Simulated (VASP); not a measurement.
# YbNi2B2C (I4/mmm) in VASP: single point with PBEsol+U

Aim: the single point of YbNi2B2C with PBEsol+U.

Everything below comes from runs of VASP 6.6.1. Logs are shortened: lines on timing, memory, paths and dates and some standing lists are left out, and cuts for length are marked.

**1. The cell of the first run**

The structure is tetragonal, space group I4/mmm (No. 139). The conventional cell has a = 3.585 Å, b = 3.585 Å, c = 10.018 Å, α = 90.00°, β = 90.00°, γ = 90.00°. Within 3.3 Å of Yb (site symmetry 4/mmm) lie 4 C at 2.54 Å and 8 B at 2.93 Å and 8 Ni at 3.08 Å. Within 2.7 Å of Ni (site symmetry -4m2) lie 4 B at 2.07 Å and 4 Ni at 2.54 Å. B (site symmetry 4mm) has 1 C at 1.48 Å and 4 Ni at 2.07 Å within 2.1 Å. Within 2.0 Å of C (site symmetry 4/mmm) lie 2 B at 1.48 Å.

**2. Single point, PBEsol+U**

Input file INCAR:

```
SYSTEM = YbNi2B2C
PREC = Accurate ; ENCUT = 600
EDIFF = 1E-6 ; ISMEAR = 0
SIGMA = 0.1 ; LREAL = .FALSE.
LASPH = .TRUE. ; NELM = 200
ALGO = Normal ; ISIF = 2
LWAVE = .FALSE. ; LCHARG = .TRUE.
LMAXMIX = 6 ; LDAU = .TRUE.
LDAUTYPE = 2 ; LDAUL = 3 -1 -1 -1
LDAUU = 6 0 0 0 ; LDAUJ = 0 0 0 0
LDAUPRINT = 1 ; GGA = PS
LVHAR = .TRUE. ; NBANDS = 36
GGA_COMPAT = .FALSE. ; KPAR = 4
```

Input file KPOINTS:

```
Automatic mesh
0
G
  14 14 14
  0 0 0
```

Input file POSCAR:

```
YbNi2B2C
1.0
   -1.7926940000      1.7926940000      5.0092220000
    1.7926940000     -1.7926940000      5.0092220000
    1.7926940000      1.7926940000     -5.0092220000
Yb Ni B C
1 2 2 1
Direct
    0.0000000000      0.0000000000      0.0000000000
    0.7500000000      0.2500000000      0.5000000000
    0.2500000000      0.7500000000      0.5000000000
    0.3526003219      0.3526003219      0.0000000000
    0.6473996781      0.6473996781      0.0000000000
    0.5000000000      0.5000000000      0.0000000000
```

Potentials or basis: VASP PAW PBE potentials, release 64 (Yb, Ni, B, C).

Run with:

```console
$ cat potpaw_PBE.64/Yb/POTCAR potpaw_PBE.64/Ni/POTCAR potpaw_PBE.64/B/POTCAR potpaw_PBE.64/C/POTCAR > POTCAR
$ mpirun -np 4 vasp_std > vasp.out
```

OUTCAR:

```text
SYSTEM = YbNi2B2C
   PREC = Accurate
   ENCUT = 600
   EDIFF = 1E-6
   ISMEAR = 0
   LREAL = .FALSE.
   LASPH = .TRUE.
   NELM = 200
   ISIF = 2
   GGA = PS

 ion  position               nearest neighbor table
   1  0.000  0.000  0.000-   6 2.54   6 2.54   6 2.54   6 2.54   4 2.93   5 2.93   4 2.93   5 2.93
                             4 2.93   5 2.93   4 2.93   5 2.93   2 3.08   2 3.08   2 3.08   3 3.08
   2  0.750  0.250  0.500-   4 2.07   5 2.07   4 2.07   5 2.07   3 2.54   3 2.54   3 2.54   3 2.54
                             1 3.08   1 3.08   1 3.08   1 3.08
   3  0.250  0.750  0.500-   4 2.07   5 2.07   4 2.07   5 2.07   2 2.54   2 2.54   2 2.54   2 2.54
                             1 3.08   1 3.08   1 3.08   1 3.08
   4  0.353  0.353  0.000-   6 1.48   3 2.07   2 2.07   3 2.07   2 2.07   1 2.93   1 2.93   1 2.93
                             1 2.93
   5  0.647  0.647  0.000-   6 1.48   2 2.07   3 2.07   2 2.07   3 2.07   1 2.93   1 2.93   1 2.93
                             1 2.93
   6  0.500  0.500  0.000-   4 1.48   5 1.48   1 2.54   1 2.54   1 2.54   1 2.54

  LATTYP: Found a body centered tetragonal cell.
 ALAT       =     3.5853880000
 C/A-ratio  =     2.7942426315

  Lattice vectors:

 A1 = (  -1.7926940000,   1.7926940000,   5.0092220000)
 A2 = (   1.7926940000,  -1.7926940000,   5.0092220000)
 A3 = (   1.7926940000,   1.7926940000,  -5.0092220000)

Analysis of symmetry for initial positions (statically):
=====================================================================
 Subroutine PRICEL returns:
 Original cell was already a primitive cell.

 Routine SETGRP: Setting up the symmetry group for a
 body centered tetragonal supercell.

 Subroutine GETGRP returns: Found 16 space group operations
 (whereof 16 operations were pure point group operations)
 out of a pool of 16 trial point group operations.

The static configuration has the point symmetry D_4h.

Analysis of symmetry for dynamics (positions and initial velocities):
=====================================================================
 Subroutine PRICEL returns:
 Original cell was already a primitive cell.

 Routine SETGRP: Setting up the symmetry group for a
 body centered tetragonal supercell.

 Subroutine GETGRP returns: Found 16 space group operations
 (whereof 16 operations were pure point group operations)
 out of a pool of 16 trial point group operations.

The dynamic configuration has the point symmetry D_4h.

 Subroutine INISYM returns: Found 16 space group operations
 (whereof 16 operations are pure point group operations),
 and found     1 'primitive' translations

----------------------------------------------------------------------------------------

                                     Primitive cell

  volume of cell :      64.3936

  direct lattice vectors                    reciprocal lattice vectors
    -1.792694000  1.792694000  5.009222000     0.000000000  0.278909842  0.099815900
     1.792694000 -1.792694000  5.009222000     0.278909842  0.000000000  0.099815900
     1.792694000  1.792694000 -5.009222000     0.278909842  0.278909842  0.000000000

  length of vectors
     5.614250493  5.614250493  5.614250493     0.296232871  0.296232871  0.394438081

  position of ions in fractional coordinates (direct lattice)
[... 115 lines left out ...]
   J (eV)           for each species LDAUJ =   0.0  0.0  0.0  0.0
   GGA     = PS    functional components
   LHFCALC =     F    Hartree Fock is set to
   AEXX    =    0.0000 exact exchange contribution
   IVDW    =     0    specifies the selected vdW correction
   LEPSILON=     F    determine dielectric tensor
   LRPA    =     F    only Hartree local field effects (RPA)
 non-spin polarized calculation
 Gauss-broadening in eV      SIGMA  =   0.10
  energy-cutoff  :      600.00
  volume of cell :       64.39
 maximum number of plane-waves:      2176
 NGX is ok and might be reduce to    48
   NGX = 23   NGY = 23   NGZ = 23

atom =   1  type =  1  l = 3

 onsite density matrix

spin component  1

  0.9835  0.0000  0.0093  0.0000  0.0000 -0.0000 -0.0000
  0.0000  0.9813 -0.0000  0.0000  0.0000 -0.0000 -0.0000
  0.0093 -0.0000  0.9734  0.0000 -0.0000  0.0000 -0.0000
  0.0000  0.0000  0.0000  0.9880 -0.0000 -0.0000  0.0000
  0.0000  0.0000 -0.0000 -0.0000  0.9734 -0.0000 -0.0093
 -0.0000 -0.0000  0.0000 -0.0000 -0.0000  0.9805  0.0000
 -0.0000 -0.0000 -0.0000  0.0000 -0.0093  0.0000  0.9835

spin component  2

  0.9835  0.0000  0.0093  0.0000  0.0000 -0.0000 -0.0000
  0.0000  0.9813 -0.0000  0.0000  0.0000 -0.0000 -0.0000
  0.0093 -0.0000  0.9734  0.0000 -0.0000  0.0000 -0.0000
  0.0000  0.0000  0.0000  0.9880 -0.0000 -0.0000  0.0000
  0.0000  0.0000 -0.0000 -0.0000  0.9734 -0.0000 -0.0093
 -0.0000 -0.0000  0.0000 -0.0000 -0.0000  0.9805  0.0000
 -0.0000 -0.0000 -0.0000  0.0000 -0.0093  0.0000  0.9835

 occupancies and eigenvectors

  o =  0.9679  v =  0.0009 -0.0000 -0.0014 -0.0000 -0.8599 -0.0000 -0.5104  0.0000  0.0000  0.0000  0.0000  0.0000  0.0000  0.0000      0.0000  0.0000  0.0000  0.0000  0.0000  0.0000  0.0000  0.0000  0.0000  0.0000  0.0000  0.0000  0.0000  0.0000
  o =  0.9679  v =  0.0000  0.0000  0.0000  0.0000  0.0000  0.0000  0.0000  0.0009 -0.0000 -0.0014 -0.0000 -0.8599 -0.0000 -0.5104      0.0000  0.0000  0.0000  0.0000  0.0000  0.0000  0.0000  0.0000  0.0000  0.0000  0.0000  0.0000  0.0000  0.0000
  o =  0.9679  v =  0.0000  0.0000  0.0000  0.0000  0.0000  0.0000  0.0000  0.5104 -0.0000 -0.8599  0.0000  0.0014  0.0000  0.0009      0.0000  0.0000  0.0000  0.0000  0.0000  0.0000  0.0000  0.0000  0.0000  0.0000  0.0000  0.0000  0.0000  0.0000
  o =  0.9679  v =  0.5104 -0.0000 -0.8599  0.0000  0.0014  0.0000  0.0009  0.0000  0.0000  0.0000  0.0000  0.0000  0.0000  0.0000      0.0000  0.0000  0.0000  0.0000  0.0000  0.0000  0.0000  0.0000  0.0000  0.0000  0.0000  0.0000  0.0000  0.0000
  o =  0.9805  v = -0.0000  0.0000  0.0000  0.0000 -0.0000  1.0000 -0.0000  0.0000  0.0000  0.0000  0.0000  0.0000  0.0000  0.0000      0.0000  0.0000  0.0000  0.0000  0.0000  0.0000  0.0000  0.0000  0.0000  0.0000  0.0000  0.0000  0.0000  0.0000
  o =  0.9805  v =  0.0000  0.0000  0.0000  0.0000  0.0000  0.0000  0.0000 -0.0000  0.0000  0.0000  0.0000 -0.0000  1.0000 -0.0000      0.0000  0.0000  0.0000  0.0000  0.0000  0.0000  0.0000  0.0000  0.0000  0.0000  0.0000  0.0000  0.0000  0.0000
  o =  0.9813  v =  0.0000  1.0000 -0.0000  0.0000 -0.0000 -0.0000 -0.0000  0.0000  0.0000  0.0000  0.0000  0.0000  0.0000  0.0000      0.0000  0.0000  0.0000  0.0000  0.0000  0.0000  0.0000  0.0000  0.0000  0.0000  0.0000  0.0000  0.0000  0.0000
  o =  0.9813  v =  0.0000  0.0000  0.0000  0.0000  0.0000  0.0000  0.0000  0.0000  1.0000 -0.0000  0.0000 -0.0000 -0.0000 -0.0000      0.0000  0.0000  0.0000  0.0000  0.0000  0.0000  0.0000  0.0000  0.0000  0.0000  0.0000  0.0000  0.0000  0.0000
  o =  0.9880  v =  0.0000  0.0000  0.0000  0.0000  0.0000  0.0000  0.0000 -0.0000 -0.0000 -0.0000  1.0000 -0.0000 -0.0000  0.0000      0.0000  0.0000  0.0000  0.0000  0.0000  0.0000  0.0000  0.0000  0.0000  0.0000  0.0000  0.0000  0.0000  0.0000
  o =  0.9880  v = -0.0000 -0.0000 -0.0000  1.0000 -0.0000 -0.0000  0.0000  0.0000  0.0000  0.0000  0.0000  0.0000  0.0000  0.0000      0.0000  0.0000  0.0000  0.0000  0.0000  0.0000  0.0000  0.0000  0.0000  0.0000  0.0000  0.0000  0.0000  0.0000
  o =  0.9890  v =  0.0000  0.0000  0.0000  0.0000  0.0000  0.0000  0.0000 -0.0003 -0.0000 -0.0002  0.0000  0.5104 -0.0000 -0.8599      0.0000  0.0000  0.0000  0.0000  0.0000  0.0000  0.0000  0.0000  0.0000  0.0000  0.0000  0.0000  0.0000  0.0000
  o =  0.9890  v = -0.0003 -0.0000 -0.0002  0.0000  0.5104 -0.0000 -0.8599  0.0000  0.0000  0.0000  0.0000  0.0000  0.0000  0.0000      0.0000  0.0000  0.0000  0.0000  0.0000  0.0000  0.0000  0.0000  0.0000  0.0000  0.0000  0.0000  0.0000  0.0000
  o =  0.9890  v =  0.8599 -0.0000  0.5104  0.0000  0.0002 -0.0000 -0.0003  0.0000  0.0000  0.0000  0.0000  0.0000  0.0000  0.0000      0.0000  0.0000  0.0000  0.0000  0.0000  0.0000  0.0000  0.0000  0.0000  0.0000  0.0000  0.0000  0.0000  0.0000
  o =  0.9890  v =  0.0000  0.0000  0.0000  0.0000  0.0000  0.0000  0.0000  0.8599 -0.0000  0.5104  0.0000  0.0002 -0.0000 -0.0003      0.0000  0.0000  0.0000  0.0000  0.0000  0.0000  0.0000  0.0000  0.0000  0.0000  0.0000  0.0000  0.0000  0.0000

 number of electron      53.9999992 magnetization

 Free energy of the ion-electron system (eV)
  ---------------------------------------------------
  ext. energy  EPLUGINS =         0.00000000
  ---------------------------------------------------
  free energy    TOTEN  =       -41.62551024 eV

  energy without entropy =      -41.61583325  energy(sigma->0) =      -41.62067175

 E-fermi :   6.1056     XC(G=0): -12.5217

 val. band max:        6.1003158296   @ k =  -0.3571   0.5000   0.2143
 cond. band min:       6.1068965644   @ k =  -0.3571   0.3571   0.0714
 fundamental gap:      0.0065807349
 Fermi energy:         6.1055653634

 k-point     1 :       0.0000    0.0000    0.0000
  band No.  band energies     occupation
      1     -43.5449      2.00000
      2     -16.1652      2.00000
      3     -15.9723      2.00000
      4     -15.9723      2.00000
      5      -7.2118      2.00000
      6      -2.4112      2.00000
[... 925 lines left out ...]
     35      13.2176      0.00000
     36      13.5305      0.00000

 [... further k-points ...]

------------------------ aborting loop because EDIFF is reached ----------------------------------------

  FORCE on cell =-STRESS in cart. coord.  units (eV):
  Direction    XX          YY          ZZ          XY          YZ          ZX
  --------------------------------------------------------------------------------------
  -------------------------------------------------------------------------------------
  Total       -2.3298508     -2.3298508     -0.5049146      0.0000000      0.0000000      0.0000000
  in kB      -57.9690373    -57.9690373    -12.5627836      0.0000000      0.0000000      0.0000000
  external PRESSURE =     -42.8336194 kB  Pullay stress =       0.0000000 kB

 VOLUME and BASIS-vectors are now :
 -----------------------------------------------------------------------------
  energy-cutoff  :      600.00
  volume of cell :       64.39
      direct lattice vectors                 reciprocal lattice vectors
    -1.792694000  1.792694000  5.009222000     0.000000000  0.278909842  0.099815900
     1.792694000 -1.792694000  5.009222000     0.278909842  0.000000000  0.099815900
     1.792694000  1.792694000 -5.009222000     0.278909842  0.278909842  0.000000000

 POSITION                                       TOTAL-FORCE (eV/Angst)
 -----------------------------------------------------------------------------------
      0.00000      0.00000      0.00000         0.000000      0.000000      0.000000
      0.00000      1.79269      2.50461         0.000000      0.000000      0.000000
      1.79269      0.00000      2.50461         0.000000      0.000000      0.000000
      0.00000      0.00000      3.53251        -0.000000     -0.000000     -0.018882
      0.00000      0.00000      6.48594         0.000000      0.000000      0.018882
      0.00000      0.00000      5.00922         0.000000      0.000000      0.000000
 -----------------------------------------------------------------------------------
    total drift:                                0.000000     -0.000000      0.000000

  FREE ENERGIE OF THE ION-ELECTRON SYSTEM (eV)
  ---------------------------------------------------
  free  energy   TOTEN  =       -41.6255102424 eV

  energy  without entropy=      -41.6158332487  energy(sigma->0) =      -41.62067175
```

It took 19 min on 4 MPI ranks of Intel Xeon Platinum 8259CL at 2.50GHz (Skylake/Cascade Lake), shared host; peak memory 0.95 GiB.

Results:

```
Free energy            : -41.6255 eV
Pressure               : -4.3 GPa
Largest force          : 0.019 eV/Å
Band gap on the k mesh : zero (bands 27 and 28 overlap by 1.00 eV)
```

Forces on the atoms (eV/Å):
```
Yb   0.000  0.000  0.000
Ni   0.000  0.000  0.000
Ni   0.000  0.000  0.000
B    0.000  0.000 -0.019
B    0.000  0.000  0.019
C    0.000  0.000  0.000
```

Levels at points of the mesh, in eV from the Fermi level:
| k point | band 24 | band 25 | band 26 | band 27 | band 28 | band 29 | band 30 | band 31 |
| --- | --- | --- | --- | --- | --- | --- | --- | --- |
| (0.00, 0.00, 0.00) | -0.62 | -0.54 | -0.54 | 0.03 | 0.03 | 1.15 | 1.25 | 4.98 |
| (0.50, 0.00, 0.00) | -0.89 | -0.86 | -0.80 | -0.75 | 1.44 | 2.60 | 2.87 | 4.44 |
| (0.50, 0.50, 0.00) | -0.90 | -0.87 | -0.83 | -0.83 | -0.50 | 0.05 | 2.12 | 4.52 |
| (0.50, 0.50, 0.50) | -0.89 | -0.62 | -0.54 | -0.54 | 1.81 | 2.73 | 2.73 | 3.55 |

Eigenvalues of the final occupation matrices:
| site | spin | trace | eigenvalues |
| --- | --- | --- | --- |
| site 1 f | 1 | 6.86 | 0.97 0.97 0.98 0.98 0.99 0.99 0.99 |
| site 1 f | 2 | 6.86 | 0.97 0.97 0.98 0.98 0.99 0.99 0.99 |

Caveat: the cell stands under tension; the PAW data sets were made with another functional, which shifts forces and pressure a little; spin-orbit coupling is left out, which moves the levels of the heavy elements; U without spin polarisation on a metal has little footing. Spin polarisation is off, so any magnetic state and its effect on volume and gap are missing.
